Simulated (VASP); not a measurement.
# Li2Si (R-3m) in VASP: a series of runs

Li2Si is run at these levels: PBEsol; tasks: single point.

Everything below comes from runs of VASP 6.6.1. Logs are shortened: lines on timing, memory, paths and dates and some standing lists are left out, and cuts for length are marked.

## (1) The cell of the first run

It takes space group R-3m (No. 166, trigonal). Conventional cell: a = 4.283 Å, b = 4.283 Å, c = 18.149 Å, α = 90.00°, β = 90.00°, γ = 120.00°. Within 3.4 Å of Li (site symmetry 3m) lie 6 Si at 2.56 to 2.94 Å and 7 Li at 2.64 to 3.10 Å. Within 3.4 Å of Li (site symmetry 3m) lie 4 Si at 2.61 to 2.75 Å and 7 Li at 2.79 to 3.10 Å. Si (site symmetry 3m) has 1 Si at 2.23 Å and 10 Li at 2.56 to 2.94 Å within 3.0 Å.

## (2) Single point, PBEsol

INCAR

```
SYSTEM = Li2Si
ALGO = Normal
EDIFF = 1E-6
ENCUT = 520
GGA = PS
ISIF = 2
ISMEAR = -1
LASPH = .TRUE.
LCHARG = .FALSE.
LREAL = .FALSE.
LWAVE = .FALSE.
NBANDS = 19
NELM = 60
PREC = Accurate
SIGMA = 0.1
```

KPOINTS

```
k-points
0
G
  6 6 6
  0 0 0
```

POSCAR

```
Li2Si
1.0
    2.1416284677      1.2364697729      6.0495481779
   -2.1416284677      1.2364697729      6.0495481779
    0.0000000000     -2.4729395457      6.0495481779
Li Si
4 2
Direct
    0.3590013400      0.3590013400      0.3590013400
    0.6409986600      0.6409986600      0.6409986600
    0.7949524500      0.7949524500      0.7949524500
    0.2050475500      0.2050475500      0.2050475500
    0.0614666400      0.0614666400      0.0614666400
    0.9385333600      0.9385333600      0.9385333600
```

Potentials or basis: VASP PAW PBE potentials, release 64 (Li_sv, Si).

The run is started by

```bash
cat potpaw_PBE.64/Li_sv/POTCAR potpaw_PBE.64/Si/POTCAR > POTCAR
mpirun -np 1 vasp_std > vasp.out
```

OUTCAR:

```text
SYSTEM = Li2Si
   EDIFF = 1E-6
   ENCUT = 520
   GGA = PS
   ISIF = 2
   ISMEAR = -1
   LASPH = .TRUE.
   LREAL = .FALSE.
   NELM = 60
   PREC = Accurate

 ion  position               nearest neighbor table
   1  0.359  0.359  0.359-   5 2.56   5 2.56   5 2.56
   2  0.641  0.641  0.641-   6 2.56   6 2.56   6 2.56
   3  0.795  0.795  0.795-   6 2.61   5 2.75   5 2.75   5 2.75
   4  0.205  0.205  0.205-   5 2.61   6 2.75   6 2.75   6 2.75
   5  0.061  0.061  0.061-   6 2.23   1 2.56   1 2.56   1 2.56   4 2.61   3 2.75   3 2.75   3 2.75

   6  0.939  0.939  0.939-   5 2.23   2 2.56   2 2.56   2 2.56   3 2.61   4 2.75   4 2.75   4 2.75

  LATTYP: Found a trigonal (rhomboedric) cell.
 ALAT       =     6.5354772702
 COS(alpha) =     0.7852349334

  Lattice vectors:

 A1 = (   2.1416284677,   1.2364697729,   6.0495481779)
 A2 = (  -2.1416284677,   1.2364697729,   6.0495481779)
 A3 = (   0.0000000000,  -2.4729395457,   6.0495481779)

Analysis of symmetry for initial positions (statically):
=====================================================================
 Subroutine PRICEL returns:
 Original cell was already a primitive cell.

 Routine SETGRP: Setting up the symmetry group for a
 trigonal (rhombohedral) supercell.

 Subroutine GETGRP returns: Found 12 space group operations
 (whereof 12 operations were pure point group operations)
 out of a pool of 12 trial point group operations.

The static configuration has the point symmetry D_3d.

Analysis of symmetry for dynamics (positions and initial velocities):
=====================================================================
 Subroutine PRICEL returns:
 Original cell was already a primitive cell.

 Routine SETGRP: Setting up the symmetry group for a
 trigonal (rhombohedral) supercell.

 Subroutine GETGRP returns: Found 12 space group operations
 (whereof 12 operations were pure point group operations)
 out of a pool of 12 trial point group operations.

The dynamic configuration has the point symmetry D_3d.

 Subroutine INISYM returns: Found 12 space group operations
 (whereof 12 operations are pure point group operations),
 and found     1 'primitive' translations

----------------------------------------------------------------------------------------

                                     Primitive cell

  volume of cell :      96.1174

  direct lattice vectors                    reciprocal lattice vectors
     2.141628468  1.236469773  6.049548178     0.233467199  0.134792350  0.055100534
    -2.141628468  1.236469773  6.049548178    -0.233467199  0.134792350  0.055100534
     0.000000000 -2.472939546  6.049548178     0.000000000 -0.269584700  0.055100534

  length of vectors
     6.535477270  6.535477270  6.535477271     0.275158099  0.275158099  0.275158099

  position of ions in fractional coordinates (direct lattice)
     0.359001340  0.359001340  0.359001340
     0.640998660  0.640998660  0.640998660
     0.794952450  0.794952450  0.794952450
     0.205047550  0.205047550  0.205047550
     0.061466640  0.061466640  0.061466640
     0.938533360  0.938533360  0.938533360

  ion indices of the primitive-cell ions
   primitive index   ion index
                 1           1
                 2           2
                 3           3
                 4           4
                 5           5
                 6           6

----------------------------------------------------------------------------------------

 KPOINTS: k-points

Automatic generation of k-mesh.
 Grid dimensions read from file:
 generate k-points for:    6    6    6

 Generating k-lattice:

  Cartesian coordinates                     Fractional coordinates (reciprocal lattice)
     0.038911200  0.022465392  0.009183422     0.166666667  0.000000000  0.000000000
    -0.038911200  0.022465392  0.009183422     0.000000000  0.166666667  0.000000000
     0.000000000 -0.044930783  0.009183422     0.000000000  0.000000000  0.166666667

  Length of vectors
     0.045859683  0.045859683  0.045859683

  Shift w.r.t. Gamma in fractional coordinates (k-lattice)
     0.000000000  0.000000000  0.000000000

 Subroutine IBZKPT returns following result:
 ===========================================

 Found     32 irreducible k-points:

 Following reciprocal coordinates:
            Coordinates               Weight
  0.000000  0.000000  0.000000      1.000000
  0.166667  0.000000  0.000000      6.000000
  0.333333  0.000000  0.000000      6.000000
  0.500000  0.000000  0.000000      3.000000
  0.166667  0.166667  0.000000      6.000000
  0.333333  0.166667  0.000000     12.000000
[... 16 lines left out ...]
  0.500000  0.500000  0.166667      6.000000
 -0.333333  0.500000  0.166667     12.000000
 [... further k-points ...]
   k-points           NKPTS =     32   k-points in BZ     NKDIM =     32   number of bands    NBANDS=     19
   number of dos      NEDOS =    301   number of ions     NIONS =      6
   total plane-waves  NPLWV = 125000
   dimension x,y,z NGX =    50 NGY =   50 NGZ =   50
   dimension x,y,z NGXF=   100 NGYF=  100 NGZF=  100
   ions per type =               4   2
   NGX,Y,Z   is equivalent  to a cutoff of  12.72, 12.72, 12.72 a.u.
   NGXF,Y,Z  is equivalent  to a cutoff of  25.44, 25.44, 25.44 a.u.
 SYSTEM =  Li2Si
   PREC   = accura    normal or accurate (medium, high low for compatibility)
   ISTART =      0    job   : 0-new  1-cont  2-samecut
   ICHARG =      2    charge: 1-file 2-atom 10-const
   ISPIN  =      1    spin polarized calculation?
   LNONCOLLINEAR =      F non collinear calculations
   LSORBIT =      F    spin-orbit coupling
   LASPH  =      T    aspherical Exc in radial PAW
   ENCUT  =  520.0 eV  38.22 Ry    6.18 a.u.  12.15 12.15 12.15*2*pi/ulx,y,z
   NELM   =     60;   NELMIN=  2; NELMDL= -5     # of ELM steps
   EDIFF  = 0.1E-05   stopping-criterion for ELM
   LREAL  =      F    real-space projection
   EDIFFG = 0.1E-04   stopping-criterion for IOM
   NSW    =      0    number of steps for IOM
   IBRION =     -1    ionic relax: 0-MD 1-quasi-New 2-CG
   NFREE  =      0    steps in history (QN), initial steepest desc. (CG)
   ISIF   =      2    stress and relaxation
   ISYM   =      2    0-nonsym 1-usesym 2-fastsym
   POTIM  = 0.5000    time-step for ionic-motion
   TEBEG  =    0.0;   TEEND  =   0.0 temperature during run
   PSTRESS=    0.0 pullay stress
   NELECT =      20.0000    total number of electrons
   NUPDOWN=      -1.0000    fix difference up-down
   EMIN   =  10.00;   EMAX   =-10.00  energy-range for DOS
   EFERMI =   0.00;   METHOD = LEGACY
   ISMEAR =    -1;   SIGMA  =   0.10  broadening in eV -4-tet -1-fermi 0-gaus
   EFERMI_NEDOS =   21; number of points for ismear=-14 and -15
   IALGO  =     38    algorithm
   IMIX   =      4    mixing-type and parameters
     AMIX     =   0.40;   BMIX     =  1.00
     AMIX_MAG =   1.60;   BMIX_MAG =  1.00
  volume/ion in A,a.u.               =      16.02       108.11
  Fermi-wavevector in a.u.,A,eV,Ry     =   0.970102  1.833228 12.804423  0.941099
  Thomas-Fermi vector in A             =   2.100210
   LORBIT       =      0    0 simple, 1 ext, 2 COOP (PROOUT), +10 PAW based schemes
   GGA     = PS    functional components
   LHFCALC =     F    Hartree Fock is set to
   AEXX    =    0.0000 exact exchange contribution
   IVDW    =     0    specifies the selected vdW correction
   LEPSILON=     F    determine dielectric tensor
   LRPA    =     F    only Hartree local field effects (RPA)
 non-spin polarized calculation
  energy-cutoff  :      520.00
  volume of cell :       96.12
 maximum number of plane-waves:      2606
 NGX is ok and might be reduce to    50
   NGX = 25   NGY = 25   NGZ = 25

 number of electron      20.0000007 magnetization

 Free energy of the ion-electron system (eV)
  ---------------------------------------------------
  ext. energy  EPLUGINS =         0.00000000
  ---------------------------------------------------
  free energy    TOTEN  =       -20.69543303 eV

  energy without entropy =      -20.67147627  energy(sigma->0) =      -20.68345465

 E-fermi :   3.2844     XC(G=0):  -8.6234

 val. band max:        2.9696016187   @ k =  -0.3333   0.5000   0.3333
 cond. band min:       3.3359286155   @ k =  -0.1667   0.3333   0.1667
 fundamental gap:      0.3663269968
 Fermi energy:         3.2843841047

 k-point     1 :       0.0000    0.0000    0.0000
  band No.  band energies     occupation
      1     -42.1410      2.00000
      2     -42.1179      2.00000
      3     -41.8990      2.00000
      4     -41.8511      2.00000
      5      -6.1459      2.00000
      6      -2.6333      2.00000
[... 11 lines left out ...]
     18       8.8967      0.00000
     19      10.3070      0.00000

 k-point     2 :       0.1667    0.0000    0.0000
  band No.  band energies     occupation
      1     -42.1396      2.00000
      2     -42.1193      2.00000
      3     -41.8962      2.00000
      4     -41.8540      2.00000
      5      -6.0251      2.00000
      6      -2.5059      2.00000
[... 11 lines left out ...]
     18       9.6413      0.00000
     19       9.9076      0.00000

 k-point     3 :       0.3333    0.0000    0.0000
  band No.  band energies     occupation
      1     -42.1359      2.00000
      2     -42.1227      2.00000
      3     -41.8888      2.00000
      4     -41.8612      2.00000
      5      -5.7454      2.00000
      6      -2.2009      2.00000
[... 11 lines left out ...]
     18      10.4026      0.00000
     19      10.4876      0.00000

 k-point     4 :       0.5000    0.0000    0.0000
  band No.  band energies     occupation
      1     -42.1330      2.00000
      2     -42.1256      2.00000
      3     -41.8829      2.00000
      4     -41.8670      2.00000
      5      -5.5787      2.00000
      6      -2.0118      2.00000
[... 407 lines left out ...]
     18      10.6465      0.00000
     19      11.0043      0.00000

 k-point    23 :       0.5000    0.5000    0.1667
  band No.  band energies     occupation
      1     -42.1358      2.00000
      2     -42.1228      2.00000
      3     -41.8888      2.00000
      4     -41.8613      2.00000
      5      -5.6899      2.00000
      6      -2.6044      2.00000
[... 11 lines left out ...]
     18       9.7976      0.00000
     19      10.2820      0.00000

 k-point    24 :      -0.3333    0.5000    0.1667
  band No.  band energies     occupation
      1     -42.1330      2.00000
      2     -42.1256      2.00000
      3     -41.8830      2.00000
      4     -41.8671      2.00000
      5      -5.5475      2.00000
      6      -2.2706      2.00000
[... 11 lines left out ...]
     18      10.4643      0.00000
     19      11.2036      0.00000

 [... further k-points ...]
[... 5 lines left out ...]
  --------------------------------------------------------------------------------------
  -------------------------------------------------------------------------------------
  Total        0.5279916      0.5279916      1.1547694      0.0000000      0.0000000      0.0000000
  in kB        8.8010763      8.8010763     19.2488154      0.0000000      0.0000000      0.0000000
  external PRESSURE =      12.2836560 kB  Pullay stress =       0.0000000 kB

 VOLUME and BASIS-vectors are now :
 -----------------------------------------------------------------------------
  energy-cutoff  :      520.00
  volume of cell :       96.12
      direct lattice vectors                 reciprocal lattice vectors
     2.141628468  1.236469773  6.049548178     0.233467199  0.134792350  0.055100534
    -2.141628468  1.236469773  6.049548178    -0.233467199  0.134792350  0.055100534
     0.000000000 -2.472939546  6.049548178     0.000000000 -0.269584700  0.055100534

 POSITION                                       TOTAL-FORCE (eV/Angst)
 -----------------------------------------------------------------------------------
      0.00000      0.00000      6.51539         0.000000     -0.000000     -0.107508
      0.00000      0.00000     11.63326         0.000000      0.000000      0.107508
      0.00000      0.00000     14.42731         0.000000     -0.000000     -0.009767
      0.00000      0.00000      3.72134         0.000000      0.000000      0.009767
      0.00000      0.00000      1.11554         0.000000      0.000000      0.442483
      0.00000      0.00000     17.03311         0.000000     -0.000000     -0.442483
 -----------------------------------------------------------------------------------
    total drift:                                0.000000      0.000000     -0.000000

  FREE ENERGIE OF THE ION-ELECTRON SYSTEM (eV)
  ---------------------------------------------------
  free  energy   TOTEN  =       -20.6954330293 eV

  energy  without entropy=      -20.6714762661  energy(sigma->0) =      -20.68345465
```

Wall time 98 s (1 thread of Intel Xeon Platinum 8375C at 2.90GHz (Ice Lake), shared host); peak memory 0.32 GiB.

Results:

```
Free energy            : -20.6954 eV
Largest force          : 0.442 eV/Å
Band gap on the k mesh : zero (band 10 reaches 5.09 eV, above the bottom of band 11 at 2.77 eV)
```

Forces in eV/Å, atoms in the order of the input:
```
Li   0.000  0.000 -0.108
Li   0.000  0.000  0.108
Li   0.000  0.000 -0.010
Li   0.000  0.000  0.010
Si   0.000  0.000  0.442
Si   0.000  0.000 -0.442
```

Levels at points of the mesh, in eV from the Fermi level:
| k point | band 8 | band 9 | band 10 | band 11 | band 12 | band 13 |
| --- | --- | --- | --- | --- | --- | --- |
| (0.00, 0.00, 0.00) | -0.66 | -0.66 | 1.64 | 1.64 | 2.55 | 2.74 |
| (0.50, 0.00, 0.00) | -2.29 | -1.89 | -1.22 | 0.28 | 1.51 | 2.52 |
| (0.50, 0.50, 0.00) | -2.49 | -2.15 | -1.10 | 1.45 | 2.15 | 2.31 |
| (0.50, 0.50, 0.50) | -0.81 | -0.81 | 0.99 | 2.22 | 2.22 | 2.84 |

Caveat: the cutoff is under 1.25 times the usual one of these potentials, so pressure, stress and relaxed cells hold a basis-set (Pulay) error; the PAW data sets were made with another functional, which shifts forces and pressure a little.

## (3) Single point, PBEsol

This run uses another cell than the first one, of 16.69 Å³/atom, 1.042 times its volume.

INCAR

```
SYSTEM = Li2Si
  ALGO = Normal
  EDIFF = 1E-6
  ENCUT = 520
  GGA = PS
  ISIF = 2
  ISMEAR = -1
  LASPH = .True.
  LCHARG = .False.
  LREAL = .False.
  LWAVE = .False.
  NBANDS = 19
  NELM = 60
  PREC = Accurate
  SIGMA = 0.1
```

KPOINTS

```
k-points
0
Gamma
  6 6 6
  0 0 0
```

POSCAR, as its differences from that of step 2:

```diff
@@ -2,5 +2,5 @@
 1.0
-    2.1416284677      1.2364697729      6.0495481779
-   -2.1416284677      1.2364697729      6.0495481779
-    0.0000000000     -2.4729395457      6.0495481779
+    2.1709694900      1.2534098200      6.1324290000
+   -2.1709694900      1.2534098200      6.1324290000
+    0.0000000000     -2.5068196400      6.1324290000
 Li Si
```

Potentials or basis: VASP PAW PBE potentials, release 64 (Li_sv, Si).

The run is started by

```bash
cat potpaw_PBE.64/Li_sv/POTCAR potpaw_PBE.64/Si/POTCAR > POTCAR
mpirun -np 1 vasp_std > vasp.out
```

Run time: 94 s. Hardware: 1 thread of Intel Xeon Platinum 8375C at 2.90GHz (Ice Lake), shared host; peak memory 0.3 GiB.

It converged, with:

| Quantity | Value |
| --- | --- |
| Free energy | -20.7075 eV |
| Largest force | 0.154 eV/Å |
| Band gap on the k mesh | zero (band 10 reaches 4.79 eV, above the bottom of band 11 at 2.55 eV) |

Forces on the atoms (eV/Å):
```
Li   0.000  0.000 -0.093
Li   0.000  0.000  0.093
Li   0.000  0.000 -0.019
Li   0.000  0.000  0.019
Si   0.000  0.000  0.154
Si   0.000  0.000 -0.154
```

Levels at points of the mesh, in eV from the Fermi level:
| k point | band 6 | band 7 | band 8 | band 9 | band 10 | band 11 | band 12 | band 13 | band 14 | band 15 |
| --- | --- | --- | --- | --- | --- | --- | --- | --- | --- | --- |
| (0.00, 0.00, 0.00) | -5.88 | -3.35 | -0.65 | -0.65 | 1.58 | 1.58 | 2.43 | 2.73 | 2.73 | 3.83 |
| (0.50, 0.00, 0.00) | -5.30 | -3.76 | -2.26 | -1.83 | -1.19 | 0.28 | 1.49 | 2.46 | 3.64 | 5.94 |
| (0.50, 0.50, 0.00) | -5.50 | -3.54 | -2.42 | -2.08 | -1.09 | 1.39 | 2.09 | 2.22 | 3.73 | 4.31 |
| (0.50, 0.50, 0.50) | -6.55 | -1.54 | -0.80 | -0.80 | 0.95 | 2.15 | 2.15 | 2.78 | 2.81 | 2.81 |

Caveat: the cutoff is under 1.25 times the usual one of these potentials, so pressure, stress and relaxed cells hold a basis-set (Pulay) error; the PAW data sets were made with another functional, which shifts forces and pressure a little.

## (4) Single point, PBEsol

This run uses another cell than the first one, of 17.35 Å³/atom, 1.083 times its volume.

INCAR

```
ALGO     = Normal         # electronic algorithm
EDIFF    = 1E-6           # SCF threshold, eV
ENCUT    = 520            # plane-wave cutoff, eV
GGA      = PS             # functional
ISIF     = 2              # what is computed and relaxed
ISMEAR   = -1             # smearing method
LASPH    = True           # aspherical terms in the spheres
LCHARG   = True           # write CHGCAR
LELF     = True           # ELF
LREAL    = False          # projectors in reciprocal space
LVHAR    = True         
LWAVE    = False          # write WAVECAR
NBANDS   = 19             # bands
NELM     = 80             # most SCF steps
PREC     = Accurate       # precision mode
SIGMA    = 0.1            # smearing width, eV
```

KPOINTS

```
k-points
0
Gamma
  6 6 6
```

POSCAR, as its differences from that of step 3:

```diff
@@ -2,5 +2,5 @@
 1.0
-    2.1709694900      1.2534098200      6.1324290000
-   -2.1709694900      1.2534098200      6.1324290000
-    0.0000000000     -2.5068196400      6.1324290000
+    2.1995381542      1.2699039460      6.2131281096
+   -2.1995381542      1.2699039460      6.2131281096
+    0.0000000000     -2.5398078919      6.2131281096
 Li Si
```

The run is started by

```bash
cat potpaw_PBE.64/Li_sv/POTCAR potpaw_PBE.64/Si/POTCAR > POTCAR
mpirun -np 1 vasp_std > vasp.out
```

Wall time 99 s (1 thread of Intel Xeon Platinum 8375C at 2.90GHz (Ice Lake), shared host); peak memory 0.3 GiB.

Results (log left out):

| Item | Value |
| --- | --- |
| Free energy | -20.6810 eV |
| Largest force | 0.094 eV/Å |
| Band gap on the k mesh | zero (band 10 reaches 4.51 eV, above the bottom of band 11 at 2.35 eV) |

Forces on the atoms (eV/Å):
```
Li   0.000  0.000 -0.079
Li   0.000  0.000  0.079
Li   0.000  0.000 -0.028
Li   0.000  0.000  0.028
Si   0.000  0.000 -0.094
Si   0.000  0.000  0.094
```

Levels at points of the mesh, in eV from the Fermi level:
```
           k point  band 8  band 9  band 10  band 11  band 12  band 13
(0.00, 0.00, 0.00)   -0.64   -0.64     1.52     1.52     2.33     2.73
(0.50, 0.00, 0.00)   -2.23   -1.77    -1.15     0.27     1.47     2.39
(0.50, 0.50, 0.00)   -2.35   -2.01    -1.08     1.33     2.03     2.14
(0.50, 0.50, 0.50)   -0.78   -0.78     0.90     2.08     2.08     2.62
```

Caveat: the cutoff is under 1.25 times the usual one of these potentials, so pressure, stress and relaxed cells hold a basis-set (Pulay) error; the PAW data sets were made with another functional, which shifts forces and pressure a little.

[end of part 1 of 2]
